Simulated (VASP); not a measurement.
# Tl3Zn (Pm-3m) in VASP: further runs

Tl3Zn is run at these levels: PBEsol; tasks: single point.

All numbers are computed with VASP 6.6.1; they aren't measurements. Logs are shortened: lines on timing, memory, paths and dates and some standing lists are left out, and cuts for length are marked.

**1. The cell of the first run**

It takes space group Pm-3m (No. 221, cubic). Conventional cell: a = 4.801 Å, b = 4.801 Å, c = 4.801 Å, α = 90.00°, β = 90.00°, γ = 90.00°. Within 4.5 Å of Zn (site symmetry m-3m) lie 12 Tl at 3.39 Å. Within 4.5 Å of Tl (site symmetry 4/mmm) lie 4 Zn at 3.39 Å and 8 Tl at 3.39 Å.

**2. Single point, PBEsol**

Input file INCAR:

```
PREC = Accurate
ENCUT = 520
EDIFF = 1E-6
ISMEAR = 1
SIGMA = 0.05
LREAL = F
LASPH = T
NELM = 80
ALGO = Normal
ISIF = 2
LWAVE = F
LCHARG = F
GGA = PS
NBANDS = 34
```

Input file KPOINTS:

```
regular mesh
0
Gamma
  5 5 5
```

Input file POSCAR:

```
Tl3Zn
1.0
    4.8009890000      0.0000000000      0.0000000000
    0.0000000000      4.8009890000      0.0000000000
    0.0000000000      0.0000000000      4.8009890000
Zn Tl
1 3
Direct
    0.0000000000      0.0000000000      0.0000000000
    0.5000000000      0.0000000000      0.5000000000
    0.5000000000      0.5000000000      0.0000000000
    0.0000000000      0.5000000000      0.5000000000
```

Potentials or basis: VASP PAW PBE potentials, release 64 (Zn, Tl_d).

The run is started by

```console
cat potpaw_PBE.64/Zn/POTCAR potpaw_PBE.64/Tl_d/POTCAR > POTCAR
mpirun -np 1 vasp_std > vasp.out
```

OUTCAR:

```text
PREC = Accurate
   ENCUT = 520
   EDIFF = 1E-6
   ISMEAR = 1
   LREAL = F
   LASPH = T
   NELM = 80
   ISIF = 2
   GGA = PS

 ion  position               nearest neighbor table
   1  0.000  0.000  0.000-   2 3.39   3 3.39   4 3.39   2 3.39   4 3.39   3 3.39   4 3.39   4 3.39
                             2 3.39   3 3.39   2 3.39   3 3.39
   2  0.500  0.000  0.500-   1 3.39   3 3.39   4 3.39   1 3.39   3 3.39   3 3.39   4 3.39   3 3.39
                             1 3.39   4 3.39   1 3.39   4 3.39
   3  0.500  0.500  0.000-   1 3.39   2 3.39   4 3.39   2 3.39   4 3.39   1 3.39   2 3.39   2 3.39
                             1 3.39   4 3.39   4 3.39   1 3.39
   4  0.000  0.500  0.500-   1 3.39   2 3.39   3 3.39   1 3.39   3 3.39   1 3.39   2 3.39   1 3.39
                             2 3.39   3 3.39   3 3.39   2 3.39

  LATTYP: Found a simple cubic cell.
 ALAT       =     4.8009890000

  Lattice vectors:

 A1 = (   4.8009890000,   0.0000000000,   0.0000000000)
 A2 = (   0.0000000000,   4.8009890000,   0.0000000000)
 A3 = (   0.0000000000,   0.0000000000,   4.8009890000)

Analysis of symmetry for initial positions (statically):
=====================================================================
 Subroutine PRICEL returns:
 Original cell was already a primitive cell.

 Routine SETGRP: Setting up the symmetry group for a
 simple cubic supercell.

 Subroutine GETGRP returns: Found 48 space group operations
 (whereof 48 operations were pure point group operations)
 out of a pool of 48 trial point group operations.

The static configuration has the point symmetry O_h .

Analysis of symmetry for dynamics (positions and initial velocities):
=====================================================================
 Subroutine PRICEL returns:
 Original cell was already a primitive cell.

 Routine SETGRP: Setting up the symmetry group for a
 simple cubic supercell.

 Subroutine GETGRP returns: Found 48 space group operations
 (whereof 48 operations were pure point group operations)
 out of a pool of 48 trial point group operations.

The dynamic configuration has the point symmetry O_h .

 Subroutine INISYM returns: Found 48 space group operations
 (whereof 48 operations are pure point group operations),
 and found     1 'primitive' translations

----------------------------------------------------------------------------------------

                                     Primitive cell

  volume of cell :     110.6604

  direct lattice vectors                    reciprocal lattice vectors
     4.800989000  0.000000000  0.000000000     0.208290417  0.000000000  0.000000000
     0.000000000  4.800989000  0.000000000     0.000000000  0.208290417  0.000000000
     0.000000000  0.000000000  4.800989000     0.000000000  0.000000000  0.208290417

  length of vectors
     4.800989000  4.800989000  4.800989000     0.208290417  0.208290417  0.208290417

  position of ions in fractional coordinates (direct lattice)
     0.000000000  0.000000000  0.000000000
     0.500000000  0.000000000  0.500000000
     0.500000000  0.500000000  0.000000000
     0.000000000  0.500000000  0.500000000

  ion indices of the primitive-cell ions
   primitive index   ion index
                 1           1
                 2           2
                 3           3
                 4           4

----------------------------------------------------------------------------------------

 KPOINTS: regular mesh

Automatic generation of k-mesh.
 Grid dimensions read from file:
 generate k-points for:    5    5    5

 Generating k-lattice:

  Cartesian coordinates                     Fractional coordinates (reciprocal lattice)
     0.041658083  0.000000000  0.000000000     0.200000000  0.000000000  0.000000000
     0.000000000  0.041658083  0.000000000     0.000000000  0.200000000  0.000000000
     0.000000000  0.000000000  0.041658083     0.000000000  0.000000000  0.200000000

  Length of vectors
     0.041658083  0.041658083  0.041658083

  Shift w.r.t. Gamma in fractional coordinates (k-lattice)
     0.000000000  0.000000000  0.000000000

 Subroutine IBZKPT returns following result:
 ===========================================

 Found     10 irreducible k-points:

 Following reciprocal coordinates:
            Coordinates               Weight
  0.000000  0.000000  0.000000      1.000000
  0.200000  0.000000  0.000000      6.000000
  0.400000  0.000000  0.000000      6.000000
  0.200000  0.200000  0.000000     12.000000
  0.400000  0.200000  0.000000     24.000000
  0.400000  0.400000  0.000000     12.000000
  0.200000  0.200000  0.200000      8.000000
  0.400000  0.200000  0.200000     24.000000
  0.400000  0.400000  0.200000     24.000000
  0.400000  0.400000  0.400000      8.000000
   k-points           NKPTS =     10   k-points in BZ     NKDIM =     10   number of bands    NBANDS=     34
   number of dos      NEDOS =    301   number of ions     NIONS =      4
   total plane-waves  NPLWV =  46656
   dimension x,y,z NGX =    36 NGY =   36 NGZ =   36
   dimension x,y,z NGXF=    72 NGYF=   72 NGZF=   72
   ions per type =               1   3
   NGX,Y,Z   is equivalent  to a cutoff of  12.47, 12.47, 12.47 a.u.
   NGXF,Y,Z  is equivalent  to a cutoff of  24.93, 24.93, 24.93 a.u.
 SYSTEM =  unknown system
   PREC   = accura    normal or accurate (medium, high low for compatibility)
   ISTART =      0    job   : 0-new  1-cont  2-samecut
   ICHARG =      2    charge: 1-file 2-atom 10-const
   ISPIN  =      1    spin polarized calculation?
   LNONCOLLINEAR =      F non collinear calculations
   LSORBIT =      F    spin-orbit coupling
   LASPH  =      T    aspherical Exc in radial PAW
   ENCUT  =  520.0 eV  38.22 Ry    6.18 a.u.   8.93  8.93  8.93*2*pi/ulx,y,z
   NELM   =     80;   NELMIN=  2; NELMDL= -5     # of ELM steps
   EDIFF  = 0.1E-05   stopping-criterion for ELM
   LREAL  =      F    real-space projection
   EDIFFG = 0.1E-04   stopping-criterion for IOM
   NSW    =      0    number of steps for IOM
   IBRION =     -1    ionic relax: 0-MD 1-quasi-New 2-CG
   NFREE  =      0    steps in history (QN), initial steepest desc. (CG)
   ISIF   =      2    stress and relaxation
   ISYM   =      2    0-nonsym 1-usesym 2-fastsym
   POTIM  = 0.5000    time-step for ionic-motion
   TEBEG  =    0.0;   TEEND  =   0.0 temperature during run
   PSTRESS=    0.0 pullay stress
   NELECT =      51.0000    total number of electrons
   NUPDOWN=      -1.0000    fix difference up-down
   EMIN   =  10.00;   EMAX   =-10.00  energy-range for DOS
   EFERMI =   0.00;   METHOD = LEGACY
   ISMEAR =     1;   SIGMA  =   0.05  broadening in eV -4-tet -1-fermi 0-gaus
   EFERMI_NEDOS =   21; number of points for ismear=-14 and -15
   IALGO  =     38    algorithm
   IMIX   =      4    mixing-type and parameters
     AMIX     =   0.40;   BMIX     =  1.00
     AMIX_MAG =   1.60;   BMIX_MAG =  1.00
  volume/ion in A,a.u.               =      27.67       186.69
  Fermi-wavevector in a.u.,A,eV,Ry     =   1.264545  2.389643 21.756712  1.599073
  Thomas-Fermi vector in A             =   2.397844
   LORBIT       =      0    0 simple, 1 ext, 2 COOP (PROOUT), +10 PAW based schemes
   GGA     = PS    functional components
   LHFCALC =     F    Hartree Fock is set to
   AEXX    =    0.0000 exact exchange contribution
   IVDW    =     0    specifies the selected vdW correction
   LEPSILON=     F    determine dielectric tensor
   LRPA    =     F    only Hartree local field effects (RPA)
 non-spin polarized calculation
 Methfessel and Paxton  Order N= 1 SIGMA  =   0.05
  energy-cutoff  :      520.00
  volume of cell :      110.66
 maximum number of plane-waves:      3004
 NGX is ok and might be reduce to    36
   NGX = 17   NGY = 17   NGZ = 17

 number of electron      51.0000069 magnetization

 Free energy of the ion-electron system (eV)
  ---------------------------------------------------
  ext. energy  EPLUGINS =         0.00000000
  ---------------------------------------------------
  free energy    TOTEN  =        -8.83702779 eV

  energy without entropy =       -8.83607908  energy(sigma->0) =       -8.83671155

 E-fermi :   4.9679     XC(G=0): -10.1405

 val. band max:        4.9556722930   @ k =   0.4000   0.0000   0.0000
 cond. band min:       5.3165622474   @ k =   0.4000   0.2000   0.0000
 fundamental gap:      0.3608899543
 Fermi energy:         4.9679497553

 k-point     1 :       0.0000    0.0000    0.0000
  band No.  band energies     occupation
      1      -6.8411      2.00000
      2      -6.7997      2.00000
      3      -6.7997      2.00000
      4      -6.7997      2.00000
      5      -6.5634      2.00000
      6      -6.5634      2.00000
[... 26 lines left out ...]
     33       9.5908      0.00000
     34      12.7489      0.00000

 k-point     2 :       0.2000    0.0000    0.0000
  band No.  band energies     occupation
      1      -6.7860      2.00000
      2      -6.7798      2.00000
      3      -6.7322      2.00000
      4      -6.7322      2.00000
      5      -6.5492      2.00000
      6      -6.5095      2.00000
[... 26 lines left out ...]
     33       9.9248      0.00000
     34      13.0570      0.00000

 k-point     3 :       0.4000    0.0000    0.0000
  band No.  band energies     occupation
      1      -6.7619      2.00000
      2      -6.6491      2.00000
      3      -6.5499      2.00000
      4      -6.5499      2.00000
      5      -6.5197      2.00000
      6      -6.3889      2.00000
[... 26 lines left out ...]
     33      10.9686      0.00000
     34      12.3200      0.00000
[... 186 lines left out ...]
 k-point     9 :       0.4000    0.4000    0.2000
  band No.  band energies     occupation
      1      -6.6686      2.00000
      2      -6.5929      2.00000
      3      -6.5774      2.00000
      4      -6.5312      2.00000
      5      -6.5263      2.00000
      6      -6.4434      2.00000
[... 26 lines left out ...]
     33      12.1044      0.00000
     34      12.1884      0.00000

 k-point    10 :       0.4000    0.4000    0.4000
  band No.  band energies     occupation
      1      -6.6985      2.00000
      2      -6.6421      2.00000
      3      -6.6421      2.00000
      4      -6.6112      2.00000
      5      -6.5277      2.00000
      6      -6.5277      2.00000
[... 26 lines left out ...]
     33      12.9475      0.00000
     34      13.2288      0.00000

------------------------ aborting loop because EDIFF is reached ----------------------------------------

  FORCE on cell =-STRESS in cart. coord.  units (eV):
  Direction    XX          YY          ZZ          XY          YZ          ZX
  --------------------------------------------------------------------------------------
  -------------------------------------------------------------------------------------
  Total       -1.8011948     -1.8011948     -1.8011948      0.0000000      0.0000000      0.0000000
  in kB      -26.0782919    -26.0782919    -26.0782919      0.0000000      0.0000000      0.0000000
  external PRESSURE =     -26.0782919 kB  Pullay stress =       0.0000000 kB

 VOLUME and BASIS-vectors are now :
 -----------------------------------------------------------------------------
  energy-cutoff  :      520.00
  volume of cell :      110.66
      direct lattice vectors                 reciprocal lattice vectors
     4.800989000  0.000000000  0.000000000     0.208290417  0.000000000  0.000000000
     0.000000000  4.800989000  0.000000000     0.000000000  0.208290417  0.000000000
     0.000000000  0.000000000  4.800989000     0.000000000  0.000000000  0.208290417

 POSITION                                       TOTAL-FORCE (eV/Angst)
 -----------------------------------------------------------------------------------
      0.00000      0.00000      0.00000         0.000000      0.000000      0.000000
      2.40049      0.00000      2.40049         0.000000      0.000000      0.000000
      2.40049      2.40049      0.00000         0.000000      0.000000      0.000000
      0.00000      2.40049      2.40049         0.000000      0.000000      0.000000
 -----------------------------------------------------------------------------------
    total drift:                                0.000000      0.000000      0.000000

  FREE ENERGIE OF THE ION-ELECTRON SYSTEM (eV)
  ---------------------------------------------------
  free  energy   TOTEN  =        -8.8370277887 eV

  energy  without entropy=       -8.8360790829  energy(sigma->0) =       -8.83671155
```

It took 24 s on 1 thread of Intel Xeon Platinum 8259CL at 2.50GHz (Skylake/Cascade Lake), shared host; peak memory 0.21 GiB.

Results:

* Free energy: -8.8370 eV
* Pressure: -2.6 GPa
* Band gap on the k mesh: zero (an odd number of electrons rules out a gap without spin polarisation)

Levels at points of the mesh, in eV from the Fermi level:
```
           k point  band 23  band 24  band 25  band 26  band 27  band 28  band 29  band 30
(0.00, 0.00, 0.00)    -3.39    -1.43    -1.43    -1.43    -0.96     4.55     4.55     4.55
```

Caveat: the PAW data sets were made with another functional, which shifts forces and pressure a little; spin-orbit coupling is left out, which moves the levels of the heavy elements.

**3. Single point, PBEsol**

Input file INCAR:

```
SYSTEM = Tl3Zn
PREC     = Accurate       ! precision mode
ENCUT    = 520            ! plane-wave cutoff, eV
EDIFF    = 1E-6           ! SCF threshold, eV
ISMEAR   = 1              ! smearing method
SIGMA    = 0.05           ! smearing width, eV
LREAL    = .FALSE.        ! projectors in reciprocal space
LASPH    = .TRUE.         ! aspherical terms in the spheres
NELM     = 60             ! most SCF steps
ALGO     = Normal         ! electronic algorithm
ISIF     = 2              ! what is computed and relaxed
LWAVE    = .FALSE.        ! write WAVECAR
LCHARG   = .FALSE.        ! write CHGCAR
GGA      = PS             ! functional
NBANDS   = 34             ! bands
```

Input file KPOINTS:

```
Automatic mesh
0
G
  6 6 6
  0 0 0
```

POSCAR is that of step 2.

Potentials or basis: VASP PAW PBE potentials, release 64 (Zn, Tl_d).

The run is started by

```console
cat potpaw_PBE.64/Zn/POTCAR potpaw_PBE.64/Tl_d/POTCAR > POTCAR
mpirun -np 1 vasp_std > vasp.out
```

Wall time 41 s (1 thread of Intel Xeon Platinum 8259CL at 2.50GHz (Skylake/Cascade Lake), shared host); peak memory 0.23 GiB.

The run converged. Its results:

```yaml
Free_energy: -8.8003 eV
Pressure: -2.9 GPa
Band_gap_on_the_k_mesh: zero (an odd number of electrons rules out a gap without spin polarisation)
```

Levels at points of the mesh, in eV from the Fermi level:
```tsv
k point	band 22	band 23	band 24	band 25	band 26	band 27	band 28	band 29	band 30	band 31
(0.00, 0.00, 0.00)	-3.48	-3.48	-1.53	-1.53	-1.53	-1.07	4.45	4.45	4.45	4.52
(0.50, 0.00, 0.00)	-6.74	-3.35	-1.53	0.37	0.37	1.02	1.02	2.18	2.47	5.72
(0.50, 0.50, 0.00)	-6.30	-6.20	-4.23	1.12	1.67	1.67	2.12	2.52	2.52	2.55
(0.50, 0.50, 0.50)	-5.23	-5.23	-3.09	-2.49	-2.49	-2.49	-2.36	8.43	8.43	8.60
```

Caveat: the PAW data sets were made with another functional, which shifts forces and pressure a little; spin-orbit coupling is left out, which moves the levels of the heavy elements.

The gap in the log of VASP goes by the Fermi energy; the results here count the filled bands.